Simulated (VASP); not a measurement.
# NiBi (Cmcm) in VASP: further runs

The runs below take NiBi through single point, with PBEsol.

Program: VASP 6.6.1. These are calculated values, not measurements. Logs are shortened: lines on timing, memory, paths and dates and some standing lists are left out, and cuts for length are marked.

## 1. The cell of the first run

The structure is orthorhombic, space group Cmcm (No. 63). The conventional cell has a = 3.521 Å, b = 9.571 Å, c = 3.813 Å, α = 90.00°, β = 90.00°, γ = 90.00°. Within 3.2 Å of Ni (site symmetry m2m) lie 2 Ni at 2.44 Å and 7 Bi at 2.66 to 2.75 Å. Within 3.6 Å of Bi (site symmetry m2m) lie 7 Ni at 2.66 to 2.75 Å and 8 Bi at 3.32 to 3.52 Å.

## 2. Single point, PBEsol (16.06 Å³/atom)

INCAR reads:

```
SYSTEM = NiBi
  PREC = Accurate
  ENCUT = 520
  EDIFF = 1E-7
  ISMEAR = 0
  SIGMA = 0.1
  LREAL = .False.
  LASPH = .True.
  NELM = 60
  ALGO = Fast
  ISIF = 2
  LWAVE = .False.
  LCHARG = .False.
  GGA = PS
  NBANDS = 33
```

KPOINTS reads:

```
regular mesh
0
Gamma
  12 12 10
  0 0 0
```

POSCAR reads:

```
NiBi
1.0
    1.7603284281     -4.7855983577      0.0000000000
    1.7603284281      4.7855983577      0.0000000000
    0.0000000000      0.0000000000      3.8133984712
Ni Bi
2 2
Direct
    0.5794640625      0.4205359375      0.2500000000
    0.4205359375      0.5794640625      0.7500000000
    0.8581258949      0.1418741051      0.2500000000
    0.1418741051      0.8581258949      0.7500000000
```

Potentials or basis: VASP PAW PBE potentials, release 64 (Ni, Bi_d).

Started as:

```console
> cat potpaw_PBE.64/Ni/POTCAR potpaw_PBE.64/Bi_d/POTCAR > POTCAR
> mpirun -np 1 vasp_std > vasp.out
```

OUTCAR:

```text
SYSTEM = NiBi
   PREC = Accurate
   ENCUT = 520
   EDIFF = 1E-7
   ISMEAR = 0
   LREAL = .False.
   LASPH = .True.
   NELM = 60
   ISIF = 2
   GGA = PS

 ion  position               nearest neighbor table
   1  0.579  0.421  0.250-   2 2.44   2 2.44   4 2.66   4 2.66   4 2.66   4 2.66   3 2.67   3 2.75
                             3 2.75
   2  0.421  0.579  0.750-   1 2.44   1 2.44   3 2.66   3 2.66   3 2.66   3 2.66   4 2.67   4 2.75
                             4 2.75
   3  0.858  0.142  0.250-   2 2.66   2 2.66   2 2.66   2 2.66   1 2.67   1 2.75   1 2.75   4 3.32
                             4 3.32   4 3.32   4 3.32   4 3.32   4 3.32
   4  0.142  0.858  0.750-   1 2.66   1 2.66   1 2.66   1 2.66   2 2.67   2 2.75   2 2.75   3 3.32
                             3 3.32   3 3.32   3 3.32   3 3.32   3 3.32

  LATTYP: Found a base centered orthorhombic cell.
 ALAT       =     3.5206568562
 B/A-ratio  =     2.7185826697
 C/A-ratio  =     1.0831497152

  Lattice vectors:

 A1 = (   1.7603284281,  -4.7855983577,   0.0000000000)
 A2 = (   1.7603284281,   4.7855983577,   0.0000000000)
 A3 = (   0.0000000000,   0.0000000000,   3.8133984712)

Analysis of symmetry for initial positions (statically):
=====================================================================
 Subroutine PRICEL returns:
 Original cell was already a primitive cell.

 Routine SETGRP: Setting up the symmetry group for a
 base centered orthorhombic supercell.

 Subroutine GETGRP returns: Found  8 space group operations
 (whereof  4 operations were pure point group operations)
 out of a pool of  8 trial point group operations.

The static configuration has the point symmetry C_2h.
 The point group associated with its full space group is D_2h.

Analysis of symmetry for dynamics (positions and initial velocities):
=====================================================================
 Subroutine PRICEL returns:
 Original cell was already a primitive cell.

 Routine SETGRP: Setting up the symmetry group for a
 base centered orthorhombic supercell.

 Subroutine GETGRP returns: Found  8 space group operations
 (whereof  4 operations were pure point group operations)
 out of a pool of  8 trial point group operations.

The dynamic configuration has the point symmetry C_2h.
 The point group associated with its full space group is D_2h.

 Subroutine INISYM returns: Found  8 space group operations
 (whereof  4 operations are pure point group operations),
 and found     1 'primitive' translations

----------------------------------------------------------------------------------------

                                     Primitive cell

  volume of cell :      64.2499

  direct lattice vectors                    reciprocal lattice vectors
     1.760328428 -4.785598358  0.000000000     0.284037906 -0.104480143  0.000000000
     1.760328428  4.785598358  0.000000000     0.284037906  0.104480143  0.000000000
     0.000000000  0.000000000  3.813398471     0.000000000  0.000000000  0.262233283

  length of vectors
     5.099088920  5.099088920  3.813398471     0.302644399  0.302644399  0.262233283

  position of ions in fractional coordinates (direct lattice)
     0.579464063  0.420535937  0.250000000
     0.420535937  0.579464063  0.750000000
     0.858125895  0.141874105  0.250000000
     0.141874105  0.858125895  0.750000000

  ion indices of the primitive-cell ions
   primitive index   ion index
                 1           1
                 2           2
                 3           3
                 4           4

----------------------------------------------------------------------------------------

 KPOINTS: regular mesh

Automatic generation of k-mesh.
 Grid dimensions read from file:
 generate k-points for:   12   12   10

 Generating k-lattice:

  Cartesian coordinates                     Fractional coordinates (reciprocal lattice)
     0.023669825 -0.008706679  0.000000000     0.083333333  0.000000000  0.000000000
     0.023669825  0.008706679  0.000000000     0.000000000  0.083333333  0.000000000
     0.000000000  0.000000000  0.026223328     0.000000000  0.000000000  0.100000000

  Length of vectors
     0.025220367  0.025220367  0.026223328

  Shift w.r.t. Gamma in fractional coordinates (k-lattice)
     0.000000000  0.000000000  0.000000000

 Subroutine IBZKPT returns following result:
 ===========================================

 Found    258 irreducible k-points:

 Following reciprocal coordinates:
            Coordinates               Weight
  0.000000  0.000000  0.000000      1.000000
  0.083333  0.000000  0.000000      4.000000
  0.166667  0.000000  0.000000      4.000000
  0.250000  0.000000  0.000000      4.000000
  0.333333 -0.000000  0.000000      4.000000
  0.416667  0.000000  0.000000      4.000000
[... 16 lines left out ...]
  0.500000  0.166667  0.000000      4.000000
 -0.416667  0.166667  0.000000      4.000000
 [... further k-points ...]
   k-points           NKPTS =    258   k-points in BZ     NKDIM =    258   number of bands    NBANDS=     33
   number of dos      NEDOS =    301   number of ions     NIONS =      4
   total plane-waves  NPLWV =  44800
   dimension x,y,z NGX =    40 NGY =   40 NGZ =   28
   dimension x,y,z NGXF=    80 NGYF=   80 NGZF=   56
   ions per type =               2   2
   NGX,Y,Z   is equivalent  to a cutoff of  13.04, 13.04, 12.21 a.u.
   NGXF,Y,Z  is equivalent  to a cutoff of  26.08, 26.08, 24.41 a.u.
 SYSTEM =  NiBi
   PREC   = accura    normal or accurate (medium, high low for compatibility)
   ISTART =      0    job   : 0-new  1-cont  2-samecut
   ICHARG =      2    charge: 1-file 2-atom 10-const
   ISPIN  =      1    spin polarized calculation?
   LNONCOLLINEAR =      F non collinear calculations
   LSORBIT =      F    spin-orbit coupling
   LASPH  =      T    aspherical Exc in radial PAW
   ENCUT  =  520.0 eV  38.22 Ry    6.18 a.u.   9.48  9.48  7.09*2*pi/ulx,y,z
   NELM   =     60;   NELMIN=  2; NELMDL= -5     # of ELM steps
   EDIFF  = 0.1E-06   stopping-criterion for ELM
   LREAL  =      F    real-space projection
   EDIFFG = 0.1E-05   stopping-criterion for IOM
   NSW    =      0    number of steps for IOM
   IBRION =     -1    ionic relax: 0-MD 1-quasi-New 2-CG
   NFREE  =      0    steps in history (QN), initial steepest desc. (CG)
   ISIF   =      2    stress and relaxation
   ISYM   =      2    0-nonsym 1-usesym 2-fastsym
   POTIM  = 0.5000    time-step for ionic-motion
   TEBEG  =    0.0;   TEEND  =   0.0 temperature during run
   PSTRESS=    0.0 pullay stress
   NELECT =      50.0000    total number of electrons
   NUPDOWN=      -1.0000    fix difference up-down
   EMIN   =  10.00;   EMAX   =-10.00  energy-range for DOS
   EFERMI =   0.00;   METHOD = LEGACY
   ISMEAR =     0;   SIGMA  =   0.10  broadening in eV -4-tet -1-fermi 0-gaus
   EFERMI_NEDOS =   21; number of points for ismear=-14 and -15
   IALGO  =     68    algorithm
   IMIX   =      4    mixing-type and parameters
     AMIX     =   0.40;   BMIX     =  1.00
     AMIX_MAG =   1.60;   BMIX_MAG =  1.00
  volume/ion in A,a.u.               =      16.06       108.39
  Fermi-wavevector in a.u.,A,eV,Ry     =   1.505824  2.845594 30.851278  2.267505
  Thomas-Fermi vector in A             =   2.616622
   LORBIT       =      0    0 simple, 1 ext, 2 COOP (PROOUT), +10 PAW based schemes
   GGA     = PS    functional components
   LHFCALC =     F    Hartree Fock is set to
   AEXX    =    0.0000 exact exchange contribution
   IVDW    =     0    specifies the selected vdW correction
   LEPSILON=     F    determine dielectric tensor
   LRPA    =     F    only Hartree local field effects (RPA)
 non-spin polarized calculation
 RMM-DIIS sequential band-by-band and
 Gauss-broadening in eV      SIGMA  =   0.10
  energy-cutoff  :      520.00
  volume of cell :       64.25
 maximum number of plane-waves:      1762
 NGX is ok and might be reduce to    40
   NGX = 19   NGY = 19   NGZ = 15

 number of electron      50.0000010 magnetization

 Free energy of the ion-electron system (eV)
  ---------------------------------------------------
  ext. energy  EPLUGINS =         0.00000000
  ---------------------------------------------------
  free energy    TOTEN  =       -20.40331077 eV

  energy without entropy =      -20.39622888  energy(sigma->0) =      -20.39976982

 E-fermi :  11.9625     XC(G=0): -12.7050

 val. band max:       11.9613922153   @ k =  -0.4167   0.3333   0.1000
 cond. band min:      11.9697660631   @ k =   0.5000   0.3333   0.4000
 fundamental gap:      0.0083738478
 Fermi energy:        11.9624829204

 k-point     1 :       0.0000    0.0000    0.0000
  band No.  band energies     occupation
      1     -11.2069      2.00000
      2     -11.1879      2.00000
      3     -11.1384      2.00000
      4     -11.1143      2.00000
      5     -11.0756      2.00000
      6     -11.0688      2.00000
[... 25 lines left out ...]
     32      20.3036      0.00000
     33      20.7613      0.00000

 k-point     2 :       0.0833    0.0000    0.0000
  band No.  band energies     occupation
      1     -11.2055      2.00000
      2     -11.1842      2.00000
      3     -11.1321      2.00000
      4     -11.1022      2.00000
      5     -11.0797      2.00000
      6     -11.0706      2.00000
[... 25 lines left out ...]
     32      20.4762      0.00000
     33      20.8266      0.00000

 k-point     3 :       0.1667    0.0000    0.0000
  band No.  band energies     occupation
      1     -11.2019      2.00000
      2     -11.1741      2.00000
      3     -11.1148      2.00000
      4     -11.0907      2.00000
      5     -11.0842      2.00000
      6     -11.0619      2.00000
[... 25 lines left out ...]
     32      20.6816      0.00000
     33      20.8364      0.00000

 k-point     4 :       0.2500    0.0000    0.0000
  band No.  band energies     occupation
      1     -11.1971      2.00000
      2     -11.1605      2.00000
      3     -11.1054      2.00000
      4     -11.1015      2.00000
      5     -11.0831      2.00000
      6     -11.0368      2.00000
[... 25 lines left out ...]
     32      20.4610      0.00000
     33      21.0241      0.00000

 k-point     5 :       0.3333   -0.0000    0.0000
  band No.  band energies     occupation
      1     -11.1925      2.00000
      2     -11.1493      2.00000
      3     -11.1200      2.00000
      4     -11.1034      2.00000
      5     -11.0764      2.00000
      6     -11.0480      2.00000
[... 604 lines left out ...]
 k-point    22 :       0.4167    0.1667    0.0000
  band No.  band energies     occupation
      1     -11.1839      2.00000
      2     -11.1509      2.00000
      3     -11.1205      2.00000
      4     -11.1021      2.00000
      5     -11.0746      2.00000
      6     -11.0520      2.00000
[... 25 lines left out ...]
     32      17.9969      0.00000
     33      20.6439      0.00000

 k-point    23 :       0.5000    0.1667    0.0000
  band No.  band energies     occupation
      1     -11.1713      2.00000
      2     -11.1510      2.00000
      3     -11.1188      2.00000
      4     -11.1128      2.00000
      5     -11.0717      2.00000
      6     -11.0521      2.00000
[... 25 lines left out ...]
     32      18.5127      0.00000
     33      20.7952      0.00000

 k-point    24 :      -0.4167    0.1667    0.0000
  band No.  band energies     occupation
      1     -11.1632      2.00000
      2     -11.1484      2.00000
      3     -11.1316      2.00000
      4     -11.1137      2.00000
      5     -11.0907      2.00000
      6     -11.0411      2.00000
[... 25 lines left out ...]
     32      19.6564      0.00000
     33      21.2799      0.00000

 [... further k-points ...]

------------------------ aborting loop because EDIFF is reached ----------------------------------------

  FORCE on cell =-STRESS in cart. coord.  units (eV):
  Direction    XX          YY          ZZ          XY          YZ          ZX
  --------------------------------------------------------------------------------------
  -------------------------------------------------------------------------------------
  Total        7.4538482      7.4801003      7.4766071      0.0000000      0.0000000      0.0000000
  in kB      185.8741485    186.5287898    186.4416813      0.0000000      0.0000000      0.0000000
  external PRESSURE =     186.2815399 kB  Pullay stress =       0.0000000 kB

 VOLUME and BASIS-vectors are now :
 -----------------------------------------------------------------------------
  energy-cutoff  :      520.00
  volume of cell :       64.25
      direct lattice vectors                 reciprocal lattice vectors
     1.760328428 -4.785598358  0.000000000     0.284037906 -0.104480143  0.000000000
     1.760328428  4.785598358  0.000000000     0.284037906  0.104480143  0.000000000
     0.000000000  0.000000000  3.813398471     0.000000000  0.000000000  0.262233283

 POSITION                                       TOTAL-FORCE (eV/Angst)
 -----------------------------------------------------------------------------------
      1.76033     -0.76057      0.95335         0.000000     -0.005314     -0.000000
      1.76033      0.76057      2.86005         0.000000      0.005314      0.000000
      1.76033     -3.42769      0.95335         0.000000     -0.008628     -0.000000
      1.76033      3.42769      2.86005         0.000000      0.008628     -0.000000
 -----------------------------------------------------------------------------------
    total drift:                                0.000000     -0.000000     -0.000000

  FREE ENERGIE OF THE ION-ELECTRON SYSTEM (eV)
  ---------------------------------------------------
  free  energy   TOTEN  =       -20.4033107667 eV

  energy  without entropy=      -20.3962288807  energy(sigma->0) =      -20.39976982
```

It took 9.6 min on 1 thread of Intel Xeon 8259CL, shared host; peak memory 0.56 GiB.

What came out:

```
Free energy            : -20.4033 eV
Pressure               : 18.6 GPa
Largest force          : 0.009 eV/Å
Band gap on the k mesh : zero (bands 25 and 26 overlap by 4.13 eV)
```

Forces in eV/Å, atoms in the order of the input:
```
Ni   0.000 -0.005  0.000
Ni   0.000  0.005  0.000
Bi   0.000 -0.009  0.000
Bi   0.000  0.009  0.000
```

Levels at points of the mesh, in eV from the Fermi level:
| k point | band 21 | band 22 | band 23 | band 24 | band 25 | band 26 | band 27 | band 28 | band 29 | band 30 |
| --- | --- | --- | --- | --- | --- | --- | --- | --- | --- | --- |
| (0.00, 0.00, 0.00) | -1.65 | -1.60 | -1.48 | -0.90 | 0.47 | 1.13 | 1.94 | 3.52 | 4.52 | 4.59 |
| (0.50, 0.00, 0.00) | -1.74 | -1.38 | -1.34 | -1.03 | 1.14 | 1.82 | 2.58 | 2.75 | 3.89 | 5.15 |
| (0.50, 0.50, 0.00) | -1.91 | -1.47 | -1.43 | -0.56 | -0.49 | 1.12 | 1.60 | 4.52 | 4.75 | 5.20 |
| (0.00, 0.00, 0.50) | -1.55 | -1.55 | -1.54 | -1.54 | 0.25 | 0.25 | 3.95 | 3.95 | 6.10 | 6.10 |
| (0.50, 0.00, 0.50) | -1.51 | -1.51 | -1.42 | -1.42 | -1.13 | -1.13 | 0.57 | 0.57 | 5.04 | 5.04 |
| (0.50, 0.50, 0.50) | -1.67 | -1.67 | -1.09 | -1.09 | 2.93 | 2.93 | 4.09 | 4.09 | 5.47 | 5.47 |

Caveat: the cell stands under pressure; the PAW data sets were made with another functional, which shifts forces and pressure a little; spin-orbit coupling is left out, which moves the levels of the heavy elements.

[end of part 1 of 2]
